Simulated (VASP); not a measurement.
# CdPd3 (Pm-3m) in VASP: a series of runs

Runs on CdPd3. Level: PBEsol+D3(BJ). Tasks: single point.

Program: VASP 6.6.1. These are calculated values, not measurements. Logs are shortened: lines on timing, memory, paths and dates and some standing lists are left out, and cuts for length are marked.

## 1. The cell of the first run

The structure is cubic, space group Pm-3m (No. 221). The conventional cell has a = 3.915 Å, b = 3.915 Å, c = 3.915 Å, α = 90.00°, β = 90.00°, γ = 90.00°. Within 3.6 Å of Cd (site symmetry m-3m) lie 12 Pd at 2.77 Å. Pd (site symmetry 4/mmm) has 4 Cd at 2.77 Å and 8 Pd at 2.77 Å within 3.6 Å.

## 2. Single point, PBEsol+D3(BJ)

INCAR

```
SYSTEM = CdPd3
PREC     = Accurate       ! precision mode
ENCUT    = 500            ! plane-wave cutoff, eV
EDIFF    = 1E-6           ! SCF threshold, eV
ISMEAR   = 1              ! smearing method
SIGMA    = 0.3            ! smearing width, eV
LREAL    = .False.        ! projectors in reciprocal space
LASPH    = .True.         ! aspherical terms in the spheres
NELM     = 120            ! most SCF steps
ALGO     = Normal         ! electronic algorithm
ISIF     = 2              ! what is computed and relaxed
LWAVE    = .False.        ! write WAVECAR
LCHARG   = .False.        ! write CHGCAR
GGA      = PS             ! functional
IVDW     = 12             ! dispersion correction
NBANDS   = 29             ! bands
GGA_COMPAT= .False.
```

KPOINTS

```
regular mesh
0
Gamma
  6 6 6
  0 0 0
```

POSCAR

```
CdPd3
1.0
    3.9153792277      0.0000000000      0.0000000000
    0.0000000000      3.9153792277      0.0000000000
    0.0000000000      0.0000000000      3.9153792277
Cd Pd
1 3
Direct
    0.0000000000      0.0000000000      0.0000000000
    0.0000000000      0.5000000000      0.5000000000
    0.5000000000      0.0000000000      0.5000000000
    0.5000000000      0.5000000000      0.0000000000
```

Potentials or basis: VASP PAW PBE potentials, release 64 (Cd, Pd).

The run is started by

```
$ cat potpaw_PBE.64/Cd/POTCAR potpaw_PBE.64/Pd/POTCAR > POTCAR
$ mpirun -np 1 vasp_std > vasp.out
```

OUTCAR:

```text
SYSTEM = CdPd3
   PREC = Accurate
   ENCUT = 500
   EDIFF = 1E-6
   ISMEAR = 1
   LREAL = .False.
   LASPH = .True.
   NELM = 120
   ISIF = 2
   GGA = PS
   IVDW = 12
 IVDW          = 12

 ion  position               nearest neighbor table
   1  0.000  0.000  0.000-   2 2.77   3 2.77   4 2.77   2 2.77   3 2.77   2 2.77   4 2.77   2 2.77
                             3 2.77   4 2.77   3 2.77   4 2.77
   2  0.000  0.500  0.500-   1 2.77   3 2.77   4 2.77   1 2.77   4 2.77   1 2.77   3 2.77   1 2.77
                             3 2.77   4 2.77   4 2.77   3 2.77
   3  0.500  0.000  0.500-   1 2.77   2 2.77   4 2.77   1 2.77   4 2.77   2 2.77   4 2.77   4 2.77
                             1 2.77   2 2.77   1 2.77   2 2.77
   4  0.500  0.500  0.000-   1 2.77   2 2.77   3 2.77   2 2.77   3 2.77   1 2.77   3 2.77   3 2.77
                             1 2.77   2 2.77   2 2.77   1 2.77

  LATTYP: Found a simple cubic cell.
 ALAT       =     3.9153792277

  Lattice vectors:

 A1 = (   3.9153792277,   0.0000000000,   0.0000000000)
 A2 = (   0.0000000000,   3.9153792277,   0.0000000000)
 A3 = (   0.0000000000,   0.0000000000,   3.9153792277)

Analysis of symmetry for initial positions (statically):
=====================================================================
 Subroutine PRICEL returns:
 Original cell was already a primitive cell.

 Routine SETGRP: Setting up the symmetry group for a
 simple cubic supercell.

 Subroutine GETGRP returns: Found 48 space group operations
 (whereof 48 operations were pure point group operations)
 out of a pool of 48 trial point group operations.

The static configuration has the point symmetry O_h .

Analysis of symmetry for dynamics (positions and initial velocities):
=====================================================================
 Subroutine PRICEL returns:
 Original cell was already a primitive cell.

 Routine SETGRP: Setting up the symmetry group for a
 simple cubic supercell.

 Subroutine GETGRP returns: Found 48 space group operations
 (whereof 48 operations were pure point group operations)
 out of a pool of 48 trial point group operations.

The dynamic configuration has the point symmetry O_h .

 Subroutine INISYM returns: Found 48 space group operations
 (whereof 48 operations are pure point group operations),
 and found     1 'primitive' translations

----------------------------------------------------------------------------------------

                                     Primitive cell

  volume of cell :      60.0235

  direct lattice vectors                    reciprocal lattice vectors
     3.915379228  0.000000000  0.000000000     0.255403102  0.000000000  0.000000000
     0.000000000  3.915379228  0.000000000     0.000000000  0.255403102  0.000000000
     0.000000000  0.000000000  3.915379228     0.000000000  0.000000000  0.255403102

  length of vectors
     3.915379228  3.915379228  3.915379228     0.255403102  0.255403102  0.255403102

  position of ions in fractional coordinates (direct lattice)
     0.000000000  0.000000000  0.000000000
     0.000000000  0.500000000  0.500000000
     0.500000000  0.000000000  0.500000000
     0.500000000  0.500000000  0.000000000

  ion indices of the primitive-cell ions
   primitive index   ion index
                 1           1
                 2           2
                 3           3
                 4           4

----------------------------------------------------------------------------------------

 KPOINTS: regular mesh

Automatic generation of k-mesh.
 Grid dimensions read from file:
 generate k-points for:    6    6    6

 Generating k-lattice:

  Cartesian coordinates                     Fractional coordinates (reciprocal lattice)
     0.042567184  0.000000000  0.000000000     0.166666667  0.000000000  0.000000000
     0.000000000  0.042567184  0.000000000     0.000000000  0.166666667  0.000000000
     0.000000000  0.000000000  0.042567184     0.000000000  0.000000000  0.166666667

  Length of vectors
     0.042567184  0.042567184  0.042567184

  Shift w.r.t. Gamma in fractional coordinates (k-lattice)
     0.000000000  0.000000000  0.000000000

 Subroutine IBZKPT returns following result:
 ===========================================

 Found     20 irreducible k-points:

 Following reciprocal coordinates:
            Coordinates               Weight
  0.000000  0.000000  0.000000      1.000000
  0.166667  0.000000  0.000000      6.000000
  0.333333  0.000000  0.000000      6.000000
  0.500000  0.000000  0.000000      3.000000
  0.166667  0.166667  0.000000     12.000000
  0.333333  0.166667  0.000000     24.000000
[... 12 lines left out ...]
  0.500000  0.500000  0.333333      6.000000
  0.500000  0.500000  0.500000      1.000000
   k-points           NKPTS =     20   k-points in BZ     NKDIM =     20   number of bands    NBANDS=     29
   number of dos      NEDOS =    301   number of ions     NIONS =      4
   total plane-waves  NPLWV =  27000
   dimension x,y,z NGX =    30 NGY =   30 NGZ =   30
   dimension x,y,z NGXF=    60 NGYF=   60 NGZF=   60
   ions per type =               1   3
   NGX,Y,Z   is equivalent  to a cutoff of  12.74, 12.74, 12.74 a.u.
   NGXF,Y,Z  is equivalent  to a cutoff of  25.48, 25.48, 25.48 a.u.
 SYSTEM =  CdPd3
   PREC   = accura    normal or accurate (medium, high low for compatibility)
   ISTART =      0    job   : 0-new  1-cont  2-samecut
   ICHARG =      2    charge: 1-file 2-atom 10-const
   ISPIN  =      1    spin polarized calculation?
   LNONCOLLINEAR =      F non collinear calculations
   LSORBIT =      F    spin-orbit coupling
   LASPH  =      T    aspherical Exc in radial PAW
   ENCUT  =  500.0 eV  36.75 Ry    6.06 a.u.   7.14  7.14  7.14*2*pi/ulx,y,z
   NELM   =    120;   NELMIN=  2; NELMDL= -5     # of ELM steps
   EDIFF  = 0.1E-05   stopping-criterion for ELM
   LREAL  =      F    real-space projection
   EDIFFG = 0.1E-04   stopping-criterion for IOM
   NSW    =      0    number of steps for IOM
   IBRION =     -1    ionic relax: 0-MD 1-quasi-New 2-CG
   NFREE  =      0    steps in history (QN), initial steepest desc. (CG)
   ISIF   =      2    stress and relaxation
   ISYM   =      2    0-nonsym 1-usesym 2-fastsym
   POTIM  = 0.5000    time-step for ionic-motion
   TEBEG  =    0.0;   TEEND  =   0.0 temperature during run
   PSTRESS=    0.0 pullay stress
   NELECT =      42.0000    total number of electrons
   NUPDOWN=      -1.0000    fix difference up-down
   EMIN   =  10.00;   EMAX   =-10.00  energy-range for DOS
   EFERMI =   0.00;   METHOD = LEGACY
   ISMEAR =     1;   SIGMA  =   0.30  broadening in eV -4-tet -1-fermi 0-gaus
   EFERMI_NEDOS =   21; number of points for ismear=-14 and -15
   IALGO  =     38    algorithm
   IMIX   =      4    mixing-type and parameters
     AMIX     =   0.40;   BMIX     =  1.00
     AMIX_MAG =   1.60;   BMIX_MAG =  1.00
  volume/ion in A,a.u.               =      15.01       101.26
  Fermi-wavevector in a.u.,A,eV,Ry     =   1.453396  2.746521 28.740420  2.112361
  Thomas-Fermi vector in A             =   2.570668
   LORBIT       =      0    0 simple, 1 ext, 2 COOP (PROOUT), +10 PAW based schemes
   GGA     = PS    functional components
   LHFCALC =     F    Hartree Fock is set to
   AEXX    =    0.0000 exact exchange contribution
   IVDW    =    12    specifies the selected vdW correction
   LEPSILON=     F    determine dielectric tensor
   LRPA    =     F    only Hartree local field effects (RPA)
 non-spin polarized calculation
 Methfessel and Paxton  Order N= 1 SIGMA  =   0.30
  energy-cutoff  :      500.00
  volume of cell :       60.02
 maximum number of plane-waves:      1568
 NGX is ok and might be reduce to    30
   NGX = 15   NGY = 15   NGZ = 15

 number of electron      42.0000038 magnetization

 Free energy of the ion-electron system (eV)
  ---------------------------------------------------
  ext. energy  EPLUGINS =         0.00000000
  ---------------------------------------------------
  free energy    TOTEN  =       -19.96978791 eV

  energy without entropy =      -19.93198811  energy(sigma->0) =      -19.95718798

 E-fermi :   8.1730     XC(G=0): -13.2567

 val. band max:        8.1388184479   @ k =   0.5000   0.5000   0.5000
 cond. band min:       8.1826628540   @ k =   0.3333   0.3333   0.3333
 fundamental gap:      0.0438444061
 Fermi energy:         8.1729846141

 k-point     1 :       0.0000    0.0000    0.0000
  band No.  band energies     occupation
      1      -0.5147      2.00000
      2      -0.5147      2.00000
      3      -0.2876      2.00000
      4      -0.2876      2.00000
      5      -0.2876      2.00000
      6      -0.0108      2.00000
[... 21 lines left out ...]
     28      19.8209      0.00000
     29      19.8209      0.00000

 k-point     2 :       0.1667    0.0000    0.0000
  band No.  band energies     occupation
      1      -0.4532      2.00000
      2      -0.4122      2.00000
      3      -0.2634      2.00000
      4      -0.2270      2.00000
      5      -0.2270      2.00000
      6       0.3161      2.00000
[... 21 lines left out ...]
     28      19.4900      0.00000
     29      19.4901      0.00000

 k-point     3 :       0.3333    0.0000    0.0000
  band No.  band energies     occupation
      1      -0.3288      2.00000
      2      -0.2139      2.00000
      3      -0.2068      2.00000
      4      -0.0962      2.00000
      5      -0.0962      2.00000
      6       1.2720      2.00000
[... 21 lines left out ...]
     28      17.8562      0.00000
     29      18.8082      0.00000

 k-point     4 :       0.5000    0.0000    0.0000
  band No.  band energies     occupation
      1      -0.2658      2.00000
      2      -0.1885      2.00000
      3      -0.0998      2.00000
      4      -0.0250      2.00000
      5      -0.0250      2.00000
      6       2.6065      2.00000
[... 469 lines left out ...]
     28      16.7567      0.00000
     29      23.5563      0.00000

 k-point    19 :       0.5000    0.5000    0.3333
  band No.  band energies     occupation
      1      -0.3872      2.00000
      2      -0.3326      2.00000
      3      -0.3326      2.00000
      4       0.0973      2.00000
      5       0.1823      2.00000
      6       2.2285      2.00000
[... 21 lines left out ...]
     28      15.2749      0.00000
     29      23.8676      0.00000

 k-point    20 :       0.5000    0.5000    0.5000
  band No.  band energies     occupation
      1      -0.4192      2.00000
      2      -0.4192      2.00000
      3      -0.4192      2.00000
      4       0.1557      2.00000
      5       0.1557      2.00000
      6       2.0438      2.00000
[... 21 lines left out ...]
     28      14.3793      0.00000
     29      24.2677      0.00000

------------------------ aborting loop because EDIFF is reached ----------------------------------------

 Edisp (eV)   -2.43558

 E8    (eV) :    -1.6276

  FORCE on cell =-STRESS in cart. coord.  units (eV):
  Direction    XX          YY          ZZ          XY          YZ          ZX
  --------------------------------------------------------------------------------------
  -------------------------------------------------------------------------------------
  Total      -0.17276    -0.17276    -0.17276     0.00000     0.00000    -0.00000
  in kB      -4.61133    -4.61133    -4.61133     0.00000     0.00000    -0.00000
  external pressure =       -4.61 kB  Pullay stress =        0.00 kB

 VOLUME and BASIS-vectors are now :
 -----------------------------------------------------------------------------
  energy-cutoff  :      500.00
  volume of cell :       60.02
      direct lattice vectors                 reciprocal lattice vectors
     3.915379228  0.000000000  0.000000000     0.255403102  0.000000000  0.000000000
     0.000000000  3.915379228  0.000000000     0.000000000  0.255403102  0.000000000
     0.000000000  0.000000000  3.915379228     0.000000000  0.000000000  0.255403102

 POSITION                                       TOTAL-FORCE (eV/Angst)
 -----------------------------------------------------------------------------------
      0.00000      0.00000      0.00000         0.000000      0.000000      0.000000
      0.00000      1.95769      1.95769         0.000000      0.000000      0.000000
      1.95769      0.00000      1.95769         0.000000      0.000000      0.000000
      1.95769      1.95769      0.00000         0.000000      0.000000      0.000000
 -----------------------------------------------------------------------------------
    total drift:                                0.000000      0.000000     -0.000000

  FREE ENERGIE OF THE ION-ELECTRON SYSTEM (eV)
  ---------------------------------------------------
  free  energy   TOTEN  =       -22.4053677322 eV

  energy  without entropy=      -22.3675679345  energy(sigma->0) =      -22.39276780
```

Wall time 43 s (1 thread of Intel Xeon 8259CL, shared host); peak memory 0.19 GiB.

Results:

```yaml
Free_energy: -22.4054 eV
Pressure: -0.5 GPa
Band_gap_on_the_k_mesh: zero (bands 21 and 22 overlap by 0.58 eV)
Dispersion_energy_per_atom: -0.609 eV
```

Caveat: three body term missing; the PAW data sets were made with another functional, which shifts forces and pressure a little.

## 3. Single point, PBEsol+D3(BJ)

This run uses another cell than the first one, of 15.33 Å³/atom.

INCAR

```
SYSTEM = CdPd3
  ALGO = Normal
  EDIFF = 1E-6
  ENCUT = 500
  GGA = PS
  GGA_COMPAT = .FALSE.
  ISIF = 2
  ISMEAR = 1
  IVDW = 12
  LASPH = .TRUE.
  LCHARG = .TRUE.
  LELF = .TRUE.
  LREAL = .FALSE.
  LVHAR = .TRUE.
  LWAVE = .FALSE.
  NBANDS = 29
  NELM = 120
  PREC = Accurate
  SIGMA = 0.3
```

KPOINTS

```
k-points
0
G
  6 6 6
  0 0 0
```

POSCAR

```
CdPd3
1.0
    3.9429532293      0.0000000000      0.0000000000
    0.0000000000      3.9429532293      0.0000000000
    0.0000000000      0.0000000000      3.9429532293
Cd Pd
1 3
Direct
    0.0000000000      0.0000000000      0.0000000000
    0.0000000000      0.5000000000      0.5000000000
    0.5000000000      0.0000000000      0.5000000000
    0.5000000000      0.5000000000      0.0000000000
```

Potentials or basis: VASP PAW PBE potentials, release 64 (Cd, Pd).

The run is started by

```
$ cat potpaw_PBE.64/Cd/POTCAR potpaw_PBE.64/Pd/POTCAR > POTCAR
$ mpirun -np 1 vasp_std > vasp.out
```

Wall time 50 s (1 thread of Intel Xeon 8259CL, shared host); peak memory 0.19 GiB.

The run converged. Its results:

```yaml
Free_energy: -22.3868 eV
Pressure: -4.2 GPa
Band_gap_on_the_k_mesh: zero (bands 21 and 22 overlap by 0.57 eV)
Dispersion_energy_per_atom: -0.596 eV
```

Levels at points of the mesh, in eV from the Fermi level:
```tsv
k point	band 19	band 20	band 21	band 22	band 23	band 24
(0.00, 0.00, 0.00)	0.28	0.28	0.28	2.18	2.18	2.18
(0.50, 0.00, 0.00)	-1.55	-1.33	-0.63	0.28	7.19	7.19
(0.50, 0.50, 0.00)	-1.27	-1.22	0.31	0.47	1.84	1.84
(0.50, 0.50, 0.50)	-0.26	-0.26	-0.04	-0.04	-0.04	0.88
```

Caveat: three body term missing; the cell stands under tension; the PAW data sets were made with another functional, which shifts forces and pressure a little.

## 4. Single point, PBEsol+D3(BJ)

This run uses another cell than the first one, of 15.64 Å³/atom.

INCAR

```
SYSTEM = CdPd3
PREC = Accurate ; ENCUT = 500
EDIFF = 1E-6 ; ISMEAR = 1
SIGMA = 0.3 ; LREAL = .False.
LASPH = .True. ; NELM = 120
ALGO = Normal ; ISIF = 2
LWAVE = .False. ; LCHARG = .False.
GGA = PS ; IVDW = 12
NBANDS = 29 ; GGA_COMPAT = .False.
```

KPOINTS

```
regular mesh
0
Gamma
  6 6 6
  0 0 0
```

POSCAR

```
CdPd3
1.0
    3.9701468696      0.0000000000      0.0000000000
    0.0000000000      3.9701468696      0.0000000000
    0.0000000000      0.0000000000      3.9701468696
Cd Pd
1 3
Direct
    0.0000000000      0.0000000000      0.0000000000
    0.0000000000      0.5000000000      0.5000000000
    0.5000000000      0.0000000000      0.5000000000
    0.5000000000      0.5000000000      0.0000000000
```

The run is started by

```
$ cat potpaw_PBE.64/Cd/POTCAR potpaw_PBE.64/Pd/POTCAR > POTCAR
$ mpirun -np 1 vasp_std > vasp.out
```

It took 56 s on 1 thread of Intel Xeon 8259CL, shared host; peak memory 0.19 GiB.

The run converged. Its results:

- Free energy: -22.3407 eV
- Pressure: -7.4 GPa
- Band gap on the k mesh: zero (bands 21 and 22 overlap by 0.55 eV)
- Dispersion energy per atom: -0.584 eV

Levels at points of the mesh, in eV from the Fermi level:
```tsv
k point	band 19	band 20	band 21	band 22	band 23	band 24
(0.00, 0.00, 0.00)	0.27	0.27	0.27	2.19	2.19	2.19
(0.50, 0.00, 0.00)	-1.49	-1.29	-0.61	0.27	7.09	7.09
(0.50, 0.50, 0.00)	-1.24	-1.18	0.29	0.45	1.79	1.79
(0.50, 0.50, 0.50)	-0.20	-0.20	-0.04	-0.04	-0.04	0.92
```

Caveat: three body term missing; the cell stands under tension; the PAW data sets were made with another functional, which shifts forces and pressure a little.

## 5. Overview

| cell | gap on the mesh (eV) | pressure (GPa) |
| --- | --- | --- |
| a = 3.915 Å, 4 atoms | none | -0.5 |
| a = 3.943 Å, 4 atoms | none | -4.2 |
| a = 3.970 Å, 4 atoms | none | -7.4 |

Alike in all rows: task single point; level PBEsol+D3(BJ); potentials or basis VASP PAW PBE potentials, release 64 (Cd, Pd); no spin polarisation; k mesh 6 × 6 × 6; cutoff (eV) 500; smearing methfessel-paxton 0.3 eV.

Caveats: three body term missing; the PAW data sets were made with another functional, which shifts forces and pressure a little; the cell stands under tension (at least some runs).

Absolute energies hang on the potentials; compare differences alone.

The gap in the log of VASP goes by the Fermi energy; the results here count the filled bands.